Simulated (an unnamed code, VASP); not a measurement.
# ZrO2 in two plane-wave programs, part 2 of 3

One calculation is typed for both programs; each brings its own data sets. How far apart do they land? The cell is taken from a series of runs on this material, whose earlier steps may have relaxed, scaled, displaced or heated it; both programs get it as it stands.

VASP 6.6.1 and the unnamed code.

So far: The starting structure; the unnamed code: zone-centre phonons, LDA.

**3. VASP: zone-centre phonons, LDA**

Level of this step: LDA; plane waves and PAW (Zr_sv, O) (VASP).

The same cell, functional (in two slightly different forms) and mesh now go to VASP, with its own data sets.

Lines of VASP's logs that name or quote its potential files are left out.

Input file INCAR:

```
SYSTEM = ZrO2
PREC = Accurate
ENCUT = 600
EDIFF = 1E-08
NELM = 120
ISMEAR = 0
SIGMA = 0.01
LREAL = .FALSE.
ALGO = Normal
GGA = PW92
NBANDS = 30
LASPH = .TRUE.
LORBIT = 11
LWAVE = .FALSE.
LCHARG = .FALSE.
ISIF = 2
IBRION = 8
LEPSILON = .TRUE.
GGA_COMPAT = .FALSE.
EFERMI = MIDGAP
KPAR = 2
```

Input file POSCAR:

```
ZrO2
1.0
    3.5584201270      0.0000000000      0.0000000000
    0.0000000000      3.5584201270      0.0000000000
    0.0000000000      0.0000000000      5.1116601398
Zr O
2 4
Direct
    0.0000000000      0.0000000000      0.0000000000
    0.5000000000      0.5000000000      0.5000000000
    0.0000000000      0.5000000000      0.2072651855
    0.0000000000      0.5000000000      0.7072651855
    0.5000000000      0.0000000000      0.2927348145
    0.5000000000      0.0000000000      0.7927348145
```

Input file KPOINTS:

```
Automatic mesh
0
Gamma
8 8 4
0 0 0
```

The projector-augmented-wave data sets are Zr_sv and O (LDA family, release 64).

Started as:

```bash
$ mpirun -np 2 vasp_std
```

The program printed:

```text
[banner, memory and clock lines left out]
running    2 mpi-ranks, on    1 nodes
 distrk:  each k-point on    1 cores,    2 groups
 distr:  one band on    1 cores,    1 groups

 POSCAR found type information on POSCAR ZrO
 POSCAR found :  2 types and       6 ions
|                                                                             |
|               ----> ADVICE to this user running VASP <----                  |
|                                                                             |
|     You enforced a specific xc type in the INCAR file but a different       |
|     [... a line on the potential file left out ...]
|     I HOPE YOU KNOW WHAT YOU ARE DOING!                                     |
|                                                                             |

 LDA part: xc-table for (Slater(with rela. corr.)+PW92), standard interpolation
 POSCAR, INCAR and KPOINTS ok, starting setup
 FFT: planning ... GRIDC
 FFT: planning ... GRID_SOFT
 FFT: planning ... GRID
 WAVECAR not read
 entering main loop
       N       E                     dE             d eps       ncg     rms          rms(c)
DAV:   1     0.479257687717E+03    0.47926E+03   -0.30075E+04  2700   0.184E+03
DAV:   2    -0.427964861571E+02   -0.52205E+03   -0.50301E+03  3542   0.464E+02
DAV:   3    -0.732617184133E+02   -0.30465E+02   -0.30325E+02  3952   0.109E+02
DAV:   4    -0.747600432174E+02   -0.14983E+01   -0.14966E+01  4018   0.192E+01
DAV:   5    -0.747926276225E+02   -0.32584E-01   -0.32583E-01  3502   0.259E+00    0.389E+01
DAV:   6    -0.629996724212E+02    0.11793E+02   -0.62374E+01  3214   0.499E+01    0.167E+01
DAV:   7    -0.629421291107E+02    0.57543E-01   -0.42633E+00  3866   0.121E+01    0.948E+00
DAV:   8    -0.628619804507E+02    0.80149E-01   -0.39933E-01  3208   0.456E+00    0.809E-01
DAV:   9    -0.628553543963E+02    0.66261E-02   -0.88781E-02  3468   0.156E+00    0.501E-01
DAV:  10    -0.628547120581E+02    0.64234E-03   -0.18826E-02  3182   0.103E+00    0.295E-01
DAV:  11    -0.628545952274E+02    0.11683E-03   -0.31807E-03  3198   0.412E-01    0.134E-01
DAV:  12    -0.628545006773E+02    0.94550E-04   -0.39282E-04  3088   0.135E-01    0.162E-02
DAV:  13    -0.628545024595E+02   -0.17822E-05   -0.30608E-05  3860   0.360E-02    0.894E-03
DAV:  14    -0.628545024805E+02   -0.21008E-07   -0.36684E-07  3272   0.369E-03    0.237E-03
DAV:  15    -0.628545024942E+02   -0.13643E-07   -0.32437E-08  2824   0.132E-03    0.201E-04
DAV:  16    -0.628545024945E+02   -0.29559E-09   -0.38849E-09  1884   0.425E-04
   1 F= -.62854502E+02 E0= -.62854502E+02  d E =0.000000E+00
 Linear response reoptimize wavefunctions to high precision
DAV:   1    -0.628545024944E+02    0.12642E-09   -0.25299E-09  2064   0.333E-04
DAV:   2    -0.628545024945E+02   -0.11005E-09   -0.72621E-10  1824   0.159E-04
DAV:   3    -0.628545024945E+02   -0.63665E-11   -0.32046E-10  1836   0.879E-05
 Linear response G [H, r] |phi>, progress :
  Direction:   1
       N       E                     dE             d eps       ncg     rms
RMM:   1    -0.187285789370E+03   -0.18729E+03    0.13457E+03  5981   0.191E+02
RMM:   2    -0.184784945909E+03    0.25008E+01   -0.61434E+01  5022   0.382E+01
RMM:   3    -0.188200545518E+03   -0.34156E+01   -0.19989E+01  6223   0.131E+01
RMM:   4    -0.188675008136E+03   -0.47446E+00   -0.28825E+00  6497   0.514E+00
RMM:   5    -0.188763150484E+03   -0.88142E-01   -0.48212E-01  6608   0.188E+00
RMM:   6    -0.188777304450E+03   -0.14154E-01   -0.98214E-02  6602   0.779E-01
RMM:   7    -0.188779870619E+03   -0.25662E-02   -0.47011E-02  6641   0.334E-01
RMM:   8    -0.188780319734E+03   -0.44912E-03   -0.12902E-02  6718   0.160E-01
RMM:   9    -0.188780425339E+03   -0.10561E-03   -0.76628E-03  6739   0.840E-02
RMM:  10    -0.188780441399E+03   -0.16060E-04   -0.51263E-03  6776   0.487E-02
RMM:  11    -0.188780453111E+03   -0.11712E-04   -0.36518E-03  6701   0.303E-02
RMM:  12    -0.188780449842E+03    0.32693E-05   -0.23681E-03  6619   0.209E-02
RMM:  13    -0.188780453960E+03   -0.41180E-05   -0.26625E-03  6544   0.160E-02
RMM:  14    -0.188780451503E+03    0.24567E-05   -0.13219E-03  6423   0.134E-02
RMM:  15    -0.188780452886E+03   -0.13828E-05   -0.18030E-03  6221   0.120E-02
RMM:  16    -0.188780450389E+03    0.24972E-05   -0.99885E-04  6023   0.112E-02
RMM:  17    -0.188780452032E+03   -0.16432E-05   -0.12166E-03  5829   0.107E-02
RMM:  18    -0.188780449281E+03    0.27513E-05   -0.10951E-03  5633   0.105E-02
RMM:  19    -0.188780452396E+03   -0.31156E-05   -0.18987E-03  5441   0.103E-02
 Linear response G [H, r] |phi>, progress :
  Direction:   2
       N       E                     dE             d eps       ncg     rms
RMM:   1    -0.178076605691E+03   -0.17808E+03    0.14812E+03  5976   0.192E+02
RMM:   2    -0.179619647034E+03   -0.15430E+01   -0.71037E+01  5067   0.370E+01
[...]
force on displaced ion       1 direction 1 :  -9.301   0.000  -0.001
 Born effective charge ion    1 direction 1 :   5.741   0.000   0.000
 Linear response progress:
  Degree of freedom:   2/  5
       N       E                     dE             d eps       ncg     rms          rms(c)
RMM:   1    -0.785926471986E+00   -0.78593E+00    0.18539E+00  5882   0.102E+01
RMM:   2    -0.740918123250E+00    0.45008E-01   -0.12862E-01  7032   0.200E+00    0.279E-01
[...]
RMM:   5    -0.361798953552E+00   -0.16445E-03   -0.25594E-04 11949   0.489E-02    0.751E-03
RMM:   6    -0.361817383023E+00   -0.18429E-04   -0.33415E-05 12474   0.170E-02    0.394E-03
RMM:   7    -0.361799253886E+00    0.18129E-04   -0.54885E-06 12375   0.730E-03    0.101E-03
RMM:   8    -0.361807394777E+00   -0.81409E-05   -0.51912E-06 13106   0.331E-03    0.500E-04
RMM:   9    -0.361808404161E+00   -0.10094E-05    0.14848E-06 13478   0.159E-03    0.154E-04
RMM:  10    -0.361808218647E+00    0.18551E-06    0.31493E-07 13324   0.847E-04    0.417E-05
RMM:  11    -0.361808079734E+00    0.13891E-06    0.10070E-07 13499   0.516E-04    0.356E-05
RMM:  12    -0.361808104269E+00   -0.24535E-07   -0.30598E-07 13474   0.355E-04    0.175E-05
RMM:  13    -0.361808158321E+00   -0.54052E-07   -0.20225E-07 13620   0.280E-04    0.757E-06
RMM:  14    -0.361808143877E+00    0.14443E-07   -0.21395E-07 13389   0.241E-04    0.725E-06
RMM:  15    -0.361808147829E+00   -0.39517E-08   -0.21457E-07 13524   0.222E-04    0.453E-06
RMM:  16    -0.361808158341E+00   -0.10512E-07   -0.20188E-07 13342   0.212E-04    0.128E-06
RMM:  17    -0.361808160414E+00   -0.20737E-08   -0.20741E-07 13073   0.206E-04    0.761E-07
RMM:  18    -0.361808163002E+00   -0.25874E-08   -0.19574E-07 12160   0.203E-04    0.167E-07
RMM:  19    -0.361808162832E+00    0.16957E-09   -0.19806E-07 10902   0.202E-04    0.109E-07
RMM:  20    -0.361808162569E+00    0.26292E-09   -0.19570E-07  9997   0.201E-04    0.729E-08
 first order change of Fermi-energy   0.55449E-04
 force on displaced ion       3 direction 1 :  -6.928   0.000  -0.002
 Born effective charge ion    3 direction 1 :  -2.195   0.000   0.000
 Linear response progress:
  Degree of freedom:   4/  5
       N       E                     dE             d eps       ncg     rms          rms(c)
RMM:   1    -0.378771805772E+00   -0.37877E+00    0.16369E-01 11935   0.308E+00
RMM:   2    -0.361554119423E+00    0.17218E-01   -0.21287E-02 10644   0.647E-01    0.271E-01
RMM:   3    -0.363475005426E+00   -0.19209E-02   -0.46826E-03 11257   0.278E-01    0.146E-01
RMM:   4    -0.365391924590E+00   -0.19169E-02   -0.12522E-03 10897   0.172E-01    0.321E-02
RMM:   5    -0.365636417425E+00   -0.24449E-03   -0.47940E-04 12465   0.675E-02    0.121E-02
RMM:   6    -0.365666518120E+00   -0.30101E-04   -0.52678E-05 12570   0.240E-02    0.794E-03
RMM:   7    -0.365618108433E+00    0.48410E-04   -0.91628E-06 11670   0.113E-02    0.189E-03
RMM:   8    -0.365633964082E+00   -0.15856E-04   -0.81782E-06 12829   0.588E-03    0.107E-03
RMM:   9    -0.365643204604E+00   -0.92405E-05   -0.20650E-06 13251   0.282E-03    0.480E-04
RMM:  10    -0.365645185722E+00   -0.19811E-05   -0.22259E-06 13290   0.139E-03    0.365E-04
RMM:  11    -0.365642721270E+00    0.24645E-05   -0.12452E-06 12684   0.898E-04    0.714E-05
RMM:  12    -0.365642683108E+00    0.38163E-07   -0.14584E-06 13829   0.540E-04    0.751E-05
RMM:  13    -0.365642915996E+00   -0.23289E-06   -0.87427E-07 13348   0.354E-04    0.211E-05
RMM:  14    -0.365642817639E+00    0.98357E-07   -0.49360E-07 13588   0.267E-04    0.567E-06
RMM:  15    -0.365642814324E+00    0.33148E-08   -0.38726E-07 13653   0.227E-04    0.760E-06
RMM:  16    -0.365642794300E+00    0.20025E-07   -0.30699E-07 13593   0.208E-04    0.295E-06
RMM:  17    -0.365642801836E+00   -0.75364E-08   -0.24369E-07 13138   0.198E-04    0.172E-06
RMM:  18    -0.365642809734E+00   -0.78978E-08   -0.23134E-07 12883   0.193E-04    0.902E-07
RMM:  19    -0.365642809136E+00    0.59769E-09   -0.21285E-07 12547   0.190E-04    0.158E-07
RMM:  20    -0.365642808677E+00    0.45906E-09   -0.21047E-07 10619   0.189E-04    0.155E-07
RMM:  21    -0.365642808053E+00    0.62391E-09   -0.20595E-07  9844   0.188E-04    0.106E-07
RMM:  22    -0.365642807324E+00    0.72950E-09   -0.20212E-07  9423   0.188E-04    0.772E-08
 first order change of Fermi-energy   0.36024E-05
 force on displaced ion       3 direction 2 :   0.000 -17.358  -0.002
 Born effective charge ion    3 direction 2 :   0.000  -3.549   0.001
 Linear response progress:
  Degree of freedom:   5/  5
       N       E                     dE             d eps       ncg     rms          rms(c)
RMM:   1    -0.382415618794E+00   -0.38242E+00    0.16236E-01  9668   0.294E+00
RMM:   2    -0.368282347439E+00    0.14133E-01   -0.19841E-02  8284   0.608E-01    0.376E-01
RMM:   3    -0.369645715060E+00   -0.13634E-02   -0.39329E-03  8700   0.253E-01    0.230E-01
RMM:   4    -0.371322108330E+00   -0.16764E-02   -0.15811E-03  8953   0.159E-01    0.603E-02
RMM:   5    -0.371457862138E+00   -0.13575E-03   -0.46751E-04  9835   0.626E-02    0.191E-02
RMM:   6    -0.371459024084E+00   -0.11619E-05   -0.12802E-04 10517   0.273E-02    0.831E-03
RMM:   7    -0.371449414533E+00    0.96096E-05   -0.67694E-05 10492   0.132E-02    0.547E-03
RMM:   8    -0.371433324781E+00    0.16090E-04   -0.49283E-05 10025   0.827E-03    0.991E-04
RMM:   9    -0.371436367145E+00   -0.30424E-05   -0.34677E-05 11152   0.387E-03    0.746E-04
RMM:  10    -0.371435813737E+00    0.55341E-06   -0.27024E-05 11094   0.208E-03    0.248E-04
RMM:  11    -0.371435026929E+00    0.78681E-06   -0.21861E-05 11462   0.119E-03    0.119E-04
RMM:  12    -0.371434353570E+00    0.67336E-06   -0.15015E-05 11172   0.739E-04    0.754E-05
RMM:  13    -0.371434007780E+00    0.34579E-06   -0.11177E-05 11070   0.537E-04    0.251E-05
RMM:  14    -0.371433845701E+00    0.16208E-06   -0.88574E-06 11476   0.419E-04    0.146E-05
[...]
RMM:  25    -0.371433111106E+00    0.14260E-08   -0.10375E-06  8531   0.270E-04    0.122E-06
RMM:  26    -0.371433109615E+00    0.14902E-08   -0.10543E-06  8764   0.270E-04    0.620E-07
RMM:  27    -0.371433107628E+00    0.19872E-08   -0.10142E-06  7247   0.270E-04    0.285E-07
RMM:  28    -0.371433106886E+00    0.74221E-09   -0.10130E-06  6814   0.270E-04    0.169E-07
RMM:  29    -0.371433106027E+00    0.85883E-09   -0.97040E-07  6306   0.270E-04    0.172E-07
RMM:  30    -0.371433106366E+00   -0.33838E-09   -0.10273E-06  6382   0.270E-04    0.106E-07
RMM:  31    -0.371433105524E+00    0.84171E-09   -0.99497E-07  6090   0.270E-04    0.106E-07
RMM:  32    -0.371433105982E+00   -0.45787E-09   -0.10034E-06  6433   0.270E-04    0.692E-08
 first order change of Fermi-energy   0.33984E+00
 force on displaced ion       3 direction 3 :   0.000   0.000 -13.770
 Born effective charge ion    3 direction 3 :   0.000   0.000  -2.545
 Born effective charges drift removed
 Linear response finished
```

(Part 2 of 3 ends here.)

[Lines on the potential files, build, host, timing and source positions are cut from VASP's logs without a mark.]

[Logs are printed without paths, hosts, clocks, repeated set-up lines and the standing remarks that a program may print on its own settings, such as how far it seeks lower states.]

[Hosts, paths, dates, database ids (printed as entryN), source tags and the programs' standing remarks are cut or masked in the printed files.]

[VASP runs that did not converge can be left out without a line of their own.]
